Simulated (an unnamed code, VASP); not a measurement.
**Al2O3: VASP beside the unnamed code**

Aim: how closely do two programs agree when they are given the same cell, functional and k mesh?

Main program and level: unnamed code; plane waves, with VASP 6.6.1 beside it; single point at LDA.

### Step 1. Starting point

The structure is orthorhombic, space group Pna2_1 (No. 33). The conventional cell has a = 4.844 Å, b = 8.330 Å, c = 8.955 Å, α = 90.00°, β = 90.00°, γ = 90.00°. Al has 6 O at 1.80 to 2.15 Å nearest. Nearest to Al lie 4 O at 1.73 to 1.81 Å. Al has 5 O at 1.73 to 2.08 Å nearest. Nearest to Al lie 6 O at 1.77 to 1.96 Å. O has 3 Al at 1.77 to 1.85 Å nearest. Nearest to O lie 3 Al at 1.73 to 1.91 Å. Farther neighbours and most contacts between anions are not listed.

### Step 2. VASP: single point, LDA

A single point gives forces, pressure and levels at one fixed geometry, so differences don't come from the geometry; what else differs is listed under the comparison.

Lines of VASP's logs that name or quote its potential files are left out.

INCAR reads:

```
SYSTEM = Al2O3
PREC = Accurate
ENCUT = 520
EDIFF = 1E-07
NELM = 100
ISMEAR = 0
SIGMA = 0.01
LREAL = Auto
ALGO = Fast
GGA = CA
LORBIT = 11
LWAVE = .FALSE.
LCHARG = .FALSE.
NCORE = 8
```

POSCAR reads:

```
Al2O3
1.0
    4.8437000000      0.0000000000      0.0000000000
    0.0000000000      8.3300000000      0.0000000000
    0.0000000000      0.0000000000      8.9547000000
Al O
16 24
Direct
    0.1677000000      0.0304000000      0.9993000000
    0.8323000000      0.9696000000      0.4993000000
    0.3323000000      0.5304000000      0.4993000000
    0.6677000000      0.4696000000      0.9993000000
    0.3115000000      0.8511000000      0.6972000000
    0.6885000000      0.1489000000      0.1972000000
    0.1885000000      0.3511000000      0.1972000000
    0.8115000000      0.6489000000      0.6972000000
    0.6846000000      0.1568000000      0.7868000000
    0.3154000000      0.8432000000      0.2868000000
    0.8154000000      0.6568000000      0.2868000000
    0.1846000000      0.3432000000      0.7868000000
    0.1787000000      0.6584000000      0.0000000000
    0.8213000000      0.3416000000      0.5000000000
    0.3213000000      0.1584000000      0.5000000000
    0.6787000000      0.8416000000      0.0000000000
    0.8360000000      0.0008000000      0.9000000000
    0.1640000000      0.9992000000      0.4000000000
    0.6640000000      0.5008000000      0.4000000000
    0.3360000000      0.4992000000      0.9000000000
    0.3608000000      0.1699000000      0.8662000000
    0.6392000000      0.8301000000      0.3662000000
    0.1392000000      0.6699000000      0.3662000000
    0.8608000000      0.3301000000      0.8662000000
    0.0145000000      0.8272000000      0.1212000000
    0.9855000000      0.1728000000      0.6212000000
    0.4855000000      0.3272000000      0.6212000000
    0.5145000000      0.6728000000      0.1212000000
    0.9717000000      0.8353000000      0.6381000000
    0.0283000000      0.1647000000      0.1381000000
    0.5283000000      0.3353000000      0.1381000000
    0.4717000000      0.6647000000      0.6381000000
    0.5248000000      0.0092000000      0.6292000000
    0.4752000000      0.9908000000      0.1292000000
    0.9752000000      0.5092000000      0.1292000000
    0.0248000000      0.4908000000      0.6292000000
    0.8290000000      0.6687000000      0.8927000000
    0.1710000000      0.3313000000      0.3927000000
    0.6710000000      0.1687000000      0.3927000000
    0.3290000000      0.8313000000      0.8927000000
```

KPOINTS reads:

```
Automatic mesh
0
Gamma
4 3 2
0 0 0
```

PAW data sets: Al and O (PBE family, release 64).

On the command line:

```bash
mpirun -np 8 vasp_std
```

Numbers of over 12 decimals in the logs are rounded to 6 here.

The program printed:

```text
[banner, memory and clock lines left out]
running    8 mpi-ranks, on    1 nodes
[...]
|                                                                             |
|           W    W    AA    RRRRR   N    N  II  N    N   GGGG   !!!           |
|           W    W   A  A   R    R  NN   N  II  NN   N  G    G  !!!           |
|           W    W  A    A  R    R  N N  N  II  N N  N  G       !!!           |
|           W WW W  AAAAAA  RRRRR   N  N N  II  N  N N  G  GGG   !            |
|           WW  WW  A    A  R   R   N   NN  II  N   NN  G    G                |
|           W    W  A    A  R    R  N    N  II  N    N   GGGG   !!!           |
|                                                                             |
|     For optimal performance we recommend to set                             |
|       NCORE = 2 up to number-of-cores-per-socket                            |
|     NCORE specifies how many cores store one orbital (NPAR=cpu/NCORE).      |
|     This setting can greatly improve the performance of VASP for DFT.       |
[...]
|                                                                             |
|     You enforced a specific xc type in the INCAR file but a different       |
|     [... a line on the potential file left out ...]
|     I HOPE YOU KNOW WHAT YOU ARE DOING!                                     |
|                                                                             |

 LDA part: xc-table for (Slater(with rela. corr.)+CA(PZ))
 , standard interpolation
 POSCAR, INCAR and KPOINTS ok, starting setup
[...]
entering main loop
       N       E                     dE             d eps       ncg     rms          rms(c)
DAV:   1     0.104052379452E+04    0.10405E+04   -0.10188E+05  2808   0.156E+03
DAV:   2    -0.287901458123E+03   -0.13284E+04   -0.12952E+04  3380   0.330E+02
DAV:   3    -0.363120402519E+03   -0.75219E+02   -0.74843E+02  3272   0.852E+01
DAV:   4    -0.364069446107E+03   -0.94904E+00   -0.94588E+00  3240   0.103E+01
[...]
RMM:  17    -0.329946506999E+03   -0.76645E-07   -0.14251E-05  3301   0.995E-03    0.770E-03
RMM:  18    -0.329946506529E+03    0.47005E-06   -0.19612E-06  3278   0.398E-03    0.206E-03
RMM:  19    -0.329946506543E+03   -0.14134E-07   -0.47072E-07  2676   0.196E-03
   1 F= -.32994651E+03 E0= -.32994651E+03  d E =-.325671E-63
```

OUTCAR, selected parts (step 2):

```text
  Total       -2.8351854    -14.1769874     -6.5803468      0.0000000      0.0000000      0.0000000
  in kB      -12.5724166    -62.8667857    -29.1800536      0.0000000      0.0000000      0.0000000
  external PRESSURE =     -34.8730853 kB  Pullay stress =       0.0000000 kB

 POSITION                                       TOTAL-FORCE (eV/Angst)
 -----------------------------------------------------------------------------------
      0.81229      0.25323      8.94843         0.410178     -0.303840     -0.586226
      4.03141      8.07677      4.47108        -0.410178      0.303840     -0.586226
      1.60956      4.41823      4.47108        -0.410178     -0.303840     -0.586226
      3.23414      3.91177      8.94843         0.410178      0.303840     -0.586226
      1.50881      7.08966      6.24322         0.615759     -0.460923     -0.485287
      3.33489      1.24034      1.76587        -0.615759      0.460923     -0.485287
      0.91304      2.92466      1.76587        -0.615759     -0.460923     -0.485287
      3.93066      5.40534      6.24322         0.615759      0.460923     -0.485287
      3.31600      1.30614      7.04556         1.242725     -0.290530     -1.295044
      1.52770      7.02386      2.56821        -1.242725      0.290530     -1.295044
      3.94955      5.47114      2.56821        -1.242725     -0.290530     -1.295044
      0.89415      2.85886      7.04556         1.242725      0.290530     -1.295044
      0.86557      5.48447      0.00000        -0.415547      0.469480      0.816203
      3.97813      2.84553      4.47735         0.415547     -0.469480      0.816203
[...]
-----------------------------------------------------------------------------------
    total drift:                                0.000000     -0.000000     -0.015053

  FREE ENERGIE OF THE ION-ELECTRON SYSTEM (eV)
  ---------------------------------------------------
  free  energy   TOTEN  =      -329.9465065429 eV

  energy  without entropy=     -329.9465065429  energy(sigma->0) =     -329.94650654

[... 2 further parts left out ...]
[key lines of the parts left out:]
E-fermi :   5.5889
```

The gap is read on the k-mesh alone, so it is an upper bound where the band edges lie off the mesh. The PAW data sets were made with PBE, though LDA sets exist; this is a small mismatch.

### Step 3. The unnamed code: single point, LDA

The unnamed code runs on its default PAW (the set named soft_2) files.

The same cell, functional (in two slightly different forms), mesh and smearing now go to the unnamed code, which takes its cutoff from its data sets.

input.yaml reads:

```yaml
crystal:
  lattice:
    - [4.8437, 0.0, 0.0]
    - [0.0, 8.33, 0.0]
    - [0.0, 0.0, 8.9547]
  atoms:
    - { symbol: Al, position: [0.1677, 0.0304, 0.9993] }
    - { symbol: Al, position: [0.8323, 0.9696, 0.4993] }
    - { symbol: Al, position: [0.3323, 0.5304, 0.4993] }
    - { symbol: Al, position: [0.6677, 0.4696, 0.9993] }
    - { symbol: Al, position: [0.3115, 0.8511, 0.6972] }
    - { symbol: Al, position: [0.6885, 0.1489, 0.1972] }
    - { symbol: Al, position: [0.1885, 0.3511, 0.1972] }
    - { symbol: Al, position: [0.8115, 0.6489, 0.6972] }
    - { symbol: Al, position: [0.6846, 0.1568, 0.7868] }
    - { symbol: Al, position: [0.3154, 0.8432, 0.2868] }
    - { symbol: Al, position: [0.8154, 0.6568, 0.2868] }
    - { symbol: Al, position: [0.1846, 0.3432, 0.7868] }
    - { symbol: Al, position: [0.1787, 0.6584, 0.0] }
    - { symbol: Al, position: [0.8213, 0.3416, 0.5] }
    - { symbol: Al, position: [0.3213, 0.1584, 0.5] }
    - { symbol: Al, position: [0.6787, 0.8416, 0.0] }
    - { symbol: O, position: [0.836, 0.0008, 0.9] }
    - { symbol: O, position: [0.164, 0.9992, 0.4] }
    - { symbol: O, position: [0.664, 0.5008, 0.4] }
    - { symbol: O, position: [0.336, 0.4992, 0.9] }
    - { symbol: O, position: [0.3608, 0.1699, 0.8662] }
    - { symbol: O, position: [0.6392, 0.8301, 0.3662] }
    - { symbol: O, position: [0.1392, 0.6699, 0.3662] }
    - { symbol: O, position: [0.8608, 0.3301, 0.8662] }
    - { symbol: O, position: [0.0145, 0.8272, 0.1212] }
    - { symbol: O, position: [0.9855, 0.1728, 0.6212] }
    - { symbol: O, position: [0.4855, 0.3272, 0.6212] }
    - { symbol: O, position: [0.5145, 0.6728, 0.1212] }
    - { symbol: O, position: [0.9717, 0.8353, 0.6381] }
    - { symbol: O, position: [0.0283, 0.1647, 0.1381] }
    - { symbol: O, position: [0.5283, 0.3353, 0.1381] }
    - { symbol: O, position: [0.4717, 0.6647, 0.6381] }
    - { symbol: O, position: [0.5248, 0.0092, 0.6292] }
    - { symbol: O, position: [0.4752, 0.9908, 0.1292] }
    - { symbol: O, position: [0.9752, 0.5092, 0.1292] }
    - { symbol: O, position: [0.0248, 0.4908, 0.6292] }
    - { symbol: O, position: [0.829, 0.6687, 0.8927] }
    - { symbol: O, position: [0.171, 0.3313, 0.3927] }
    - { symbol: O, position: [0.671, 0.1687, 0.3927] }
    - { symbol: O, position: [0.329, 0.8313, 0.8927] }
hamiltonian:
  xc: lda
  pseudopotentials: { kind: paw }
kpoints:
  mp_grid: { grid: [4, 3, 2] }
scf:
  occupations: { method: gaussian, width: 0.01 }
  n_extra_bands: 14
output:
  forces: true
  stress: true
  eigenvalues: true
```

On the command line:

```bash
dft run input.yaml --threads 8 --pin off --max-ram 18432MiB --backend cpu --events-out ev --progress --plain --runs-dir out
```

The program printed:

```text
scf.n_extra_bands = 14 over 96 filled bands (N_el = 192.0): the run solves 110 bands
Engine: dft, aarch64-unknown-linux-gnu
Pseudopotentials: kind: paw
Pseudopotential: Al, paw, valence charge 3, recommended cutoff 420 eV (normal), Al.paw
Pseudopotential: O, paw, valence charge 6, recommended cutoff 420 eV (normal), O.paw
Functional definition: SPW92
  exchange = slater_x
  correlation = pw_c
Crystal: 40 atoms, lattice volume = 361.304 Å³
Basis set: ecut = 420 eV, 6995 PW (Γ)
Bands: 110, of which v1, the nominal top of the filled ones, is band 96 counted from 1 (95 counted from 0)
Symmetry: 4 space group operations
Space group: Pna21 (ITA 33), of the structure as read, at distance tolerance 7.1e-5 Å
k-points: 12 of 24
Non-local potential: Al, projectors of the file, l = 0: 2, l = 1: 2, l = 2: 1
Non-local potential: O, projectors of the file, l = 0: 2, l = 1: 2, l = 2: 1
PAW form: soft (Blöchl's): semilocal exchange-correlation on the pseudo side does not see the compensation charge
PAW frozen core: Al, regenerated for the run's functional, and the local potential with it (the file was generated under x = pbe(κ = 0.804, μ = 0.219515), c = pbe(β = 0.066725))
PAW frozen core: O, regenerated for the run's functional, and the local potential with it (the file was generated under x = pbe(κ = 0.804, μ = 0.219515), c = pbe(β = 0.066725))
PAW one-centre angular grid: Al, 110 points (default); XC on 64 Gauss nodes
PAW one-centre angular grid: O, 110 points (default); XC on 64 Gauss nodes
Initial density: superposition of atomic densities (neutral atoms: chi_scale 0, normalization atom), corrected by the library's trained network
Initial wavefunctions: pseudopotential atomic-orbital guess
Functional: x = slater, c = lda
SCF iter   1: F=—  HF=-21596.839332 eV  |F-HF|=—  |Δ(HF+E_count)|=         —  Δρ=1.59e-2  dr2=8.17e-1  ethr=1.77e-3  ⟨swp⟩=6.9  Hψ=5883  notcnv=0  defer=6
preconditioner: auto → Resta (q_TF=auto, 2.455 Å⁻¹)  ε∞=4.4  [insulator: Δε(μ)=4.881 eV  Ē_g=14.584 eV  σ=0.010 eV  W_gap=1.00  n_scr=86 (ndim 8)  ℏωp=27.1 eV  f_vac=0.000  D(μ)=0.00/eV (n_scr^D=0)  ε∞_Penn≈4.4]
SCF iter   2: F=—  HF=-21596.591595 eV  |F-HF|=—  |Δ(HF+E_count)|=   2.48e-1  Δρ=3.82e-3  dr2=2.62e-2  ethr=4.26e-4  ⟨swp⟩=2.2  Hψ=2484  notcnv=0  defer=85
SCF iter   3: F=—  HF=-21596.584313 eV  |F-HF|=—  |Δ(HF+E_count)|=   7.28e-3  Δρ=1.87e-3  dr2=7.92e-3  ethr=1.37e-5  ⟨swp⟩=2.8  Hψ=1349  notcnv=0  defer=85
SCF iter   4: F=—  HF=-21596.581462 eV  |F-HF|=—  |Δ(HF+E_count)|=   2.85e-3  Δρ=3.27e-4  dr2=2.65e-4  ethr=4.13e-6  ⟨swp⟩=2.4  Hψ=2275  notcnv=0  defer=85
SCF iter   5: F=—  HF=-21596.581405 eV  |F-HF|=—  |Δ(HF+E_count)|=   5.71e-5  Δρ=1.15e-4  dr2=5.16e-5  ethr=1.38e-7  ⟨swp⟩=2.0  Hψ=2268  notcnv=0  defer=85
SCF iter   6: F=—  HF=-21596.581322 eV  |F-HF|=—  |Δ(HF+E_count)|=   8.34e-5  Δρ=2.59e-5  dr2=2.93e-6  ethr=2.69e-8  ⟨swp⟩=2.4  Hψ=1951  notcnv=0  defer=85
SCF iter   7: F=—  HF=-21596.581321 eV  |F-HF|=—  |Δ(HF+E_count)|=   6.77e-7  Δρ=1.16e-5  dr2=3.79e-7  ethr=1.53e-9  ⟨swp⟩=2.1  Hψ=1990  notcnv=0  defer=85
SCF iter   8: F=-21596.581321 eV  HF=-21596.581321 eV  |F-HF|=2.69e-8  |Δ(HF+E_count)|=   9.95e-8  Δρ=3.23e-6  dr2=3.53e-8  ethr=5.21e-11  ⟨swp⟩=12.2  Hψ=5938  notcnv=0
SCF 1 converged in 8 iterations: F = -21596.581321 eV  dr2 = 3.53e-8
  greatest PAW one-centre occupation: 0.856 electrons in one spin orbital (limit 2), on the O atom at site 31 (counted from 0), in its partial waves of l = 0
SCF converged after 8 iterations
Free energy (F): -21596.581321 eV
Harris-Foulkes:  -21596.581321 eV  (|F-HF|=2.69e-8)
Internal energy: -21596.581321 eV  (E = F + TS)
E sigma→0 (E₀):  -21596.581321 eV
Fermi energy:    9.457833 eV
--- Per-component energies (eV) ---
  E_band       = 75.545223
  E_kinetic    = 4684.328022
  E_local      = -8325.100315  (includes V_loc(G=0)·N_el)
  E_nonlocal   = 1358.620693
  E_hartree    = 3040.535490
  E_xc         = -2407.334007
  E_vxc        = -2756.134917  (∫ρ·V_xc dr)
  E_paw        = -10641.913829  (= ΣΔE_a)
  E_vpaw       = -967.298678  (= ΣTr[D̂ρ^β])
  E_aug_tail   = 0.061885  (compensation charges beyond the density's cutoff)
  E_ewald      = -9308.996841
  E_core_change = 3.217580  (= ΣΔE_core)
  E_smearing   = -0.000000  (= −TS)
  E_closure    = 0.000000  (closes the sum)
  Σ components = -21596.581321   (vs F -21596.581321, Δ=0.00e0)
--- Forces (eV/Å), atoms counted from 1 ---
  atom   1  Al     0.37089091    -0.28386269    -0.55580836
  atom   2  Al    -0.37089091     0.28386269    -0.55580836
  atom   3  Al    -0.37089091    -0.28386269    -0.55580836
  atom   4  Al     0.37089091     0.28386269    -0.55580836
  atom   5  Al     0.59266190    -0.47426022    -0.46862053
  atom   6  Al    -0.59266190     0.47426022    -0.46862053
  atom   7  Al    -0.59266190    -0.47426022    -0.46862053
  atom   8  Al     0.59266190     0.47426022    -0.46862053
  atom   9  Al     1.17021708    -0.27386755    -1.18378269
  atom  10  Al    -1.17021708     0.27386755    -1.18378269
  atom  11  Al    -1.17021708    -0.27386755    -1.18378269
  atom  12  Al     1.17021708     0.27386755    -1.18378269
  atom  13  Al    -0.37358724     0.44558989     0.78839233
  atom  14  Al     0.37358724    -0.44558989     0.78839233
  atom  15  Al     0.37358724     0.44558989     0.78839233
  atom  16  Al    -0.37358724    -0.44558989     0.78839233
  atom  17  O      0.62576565     0.53965274     0.00493017
  atom  18  O     -0.62576565    -0.53965274     0.00493017
  atom  19  O     -0.62576565     0.53965274     0.00493017
  atom  20  O      0.62576565    -0.53965274     0.00493017
  atom  21  O     -1.97687087    -0.40355086     1.18187891
  atom  22  O      1.97687087     0.40355086     1.18187891
  atom  23  O      1.97687087    -0.40355086     1.18187891
  atom  24  O     -1.97687087     0.40355086     1.18187891
[...]
atom  33  O     -0.27722501     0.33347064    -0.11331223
  atom  34  O      0.27722501    -0.33347064    -0.11331223
  atom  35  O      0.27722501     0.33347064    -0.11331223
  atom  36  O     -0.27722501    -0.33347064    -0.11331223
  atom  37  O      0.53133198    -0.94765474     0.25730228
  atom  38  O     -0.53133198     0.94765474     0.25730228
  atom  39  O     -0.53133198    -0.94765474     0.25730228
  atom  40  O      0.53133198     0.94765474     0.25730228
  max |Σ_I F_I| component: 1.18e-4 eV/Å
--- Stress (GPa, compression-positive) ---
       -3.088061       0.000000       0.000000
        0.000000      -7.715305       0.000000
        0.000000       0.000000      -4.293622
  P = ⅓ Tr σ = -5.0323 GPa (-50.323 kbar)
--- Band table (eV; the first three rows and the last of 12) ---
  k-point 0: bands = [... 92 lower, 6.7077, 6.8609, 6.9124, 6.9554, 11.9602, 14.0594, 14.2160, 14.6271, ... 10 higher]
  k-point 1: bands = [... 92 lower, 6.8324, 6.8324, 6.8346, 6.8346, 12.9034, 12.9034, 14.6980, 14.6980, ... 10 higher]
  k-point 2: bands = [... 92 lower, 6.7107, 6.7633, 6.9028, 6.9041, 12.5253, 13.6842, 14.4574, 14.5610, ... 10 higher]
  k-point 11: bands = [... 92 lower, 6.6987, 6.6987, 6.7676, 6.7676, 14.5396, 14.5396, 14.5575, 14.5575, ... 10 higher]
```

It took 7 s on 8 threads of Arm Neoverse V1, shared host; peak memory 1.6 GiB.

The run ends at a pressure of -5.03 GPa, with forces up to 2.3 eV/Å.

### Step 4. Differences

Known differences besides the PAW data sets themselves: the two LDA forms differ slightly; the cutoff is 420 eV in the unnamed code and 520 eV in VASP (PREC = Accurate, projectors in real space); the unnamed code makes its cores anew for this functional, VASP keeps those of its PBE data sets. Total energies have different zeros and are not compared.

The two programs side by side:

| quantity | unnamed code | VASP | difference |
| --- | --- | --- | --- |
| pressure (GPa) | -5.03 | -3.49 | -1.55 |
| gap on the k mesh (eV) | 5.005 | 5.016 | -0.011 |

Forces on 10 of the 40 atoms, picked by the larger force of the two programs (eV/Å; atoms numbered as in POSCAR):

| atom | unnamed code x, y, z | VASP x, y, z |
| --- | --- | --- |
| Al9 | 1.170, -0.274, -1.184 | 1.243, -0.291, -1.295 |
| Al10 | -1.170, 0.274, -1.184 | -1.243, 0.291, -1.295 |
| Al11 | -1.170, -0.274, -1.184 | -1.243, -0.291, -1.295 |
| Al12 | 1.170, 0.274, -1.184 | 1.243, 0.291, -1.295 |
| O21 | -1.977, -0.404, 1.182 | -2.059, -0.441, 1.245 |
| O22 | 1.977, 0.404, 1.182 | 2.059, 0.441, 1.245 |
| O23 | 1.977, -0.404, 1.182 | 2.059, -0.441, 1.245 |
| O24 | -1.977, 0.404, 1.182 | -2.059, 0.441, 1.245 |
| O37 | 0.531, -0.948, 0.257 | 0.539, -0.960, 0.328 |
| O38 | -0.531, 0.948, 0.257 | -0.539, 0.960, 0.328 |

The forces differ by 43 meV/Å r.m.s., which is 6.0 % of the r.m.s. force of 0.71 eV/Å (both taken over all components). The unnamed code's pressure holds a Pulay correction of 1.08 GPa; VASP's holds none.

### Step 5. Looking for the cause

The difference is large enough to ask for its cause, so further runs change the set-up of one program at a time, as the table lists.

| run | r.m.s. force difference (% of the r.m.s. force) |
| --- | --- |
| as above | 6.0 |
| cores kept as stored, as VASP does, whose cores stay as stored | 4.2 |
| unnamed code's larger PAW set (cutoff 1050 eV) | 4.4 |
| norm-conserving potentials (cutoff 1143 eV) | 8.2 |

Wall times of the further runs, in the table's order: the unnamed code 7 s, the unnamed code 55 s and the unnamed code 37 s, on 8 threads of Arm Neoverse V1, shared host.

### Step 6. Results

* r.m.s. force difference (single point, LDA): 6.0 % of the r.m.s. force
* difference in pressure (single point, LDA): -1.5 GPa

What this shows: The r.m.s. force difference is 6.0 % of the r.m.s. force (single point, LDA), beyond the 3 % picked in this series as the mark of a large difference. Also far apart in the single point, LDA pair: the difference in pressure, -1.5 GPa. For single point, LDA: cores kept as stored, as VASP does, whose cores stay as stored cuts the r.m.s. force difference from 6.0 to 4.2 % of the r.m.s. force; whether that points to the cause isn't shown, since only the unnamed code's side was varied. How closely two codes agree says nothing of how well the functional describes the real material.

[Lines on the potential files, build, host, timing and source positions are cut from VASP's logs without a mark.]

[Logs are printed without paths, hosts, clocks, repeated set-up lines and the standing remarks that a program may print on its own settings, such as how far it seeks lower states.]

[Hosts, paths, dates, database ids (printed as entryN), source tags and the programs' standing remarks are cut or masked in the printed files.]
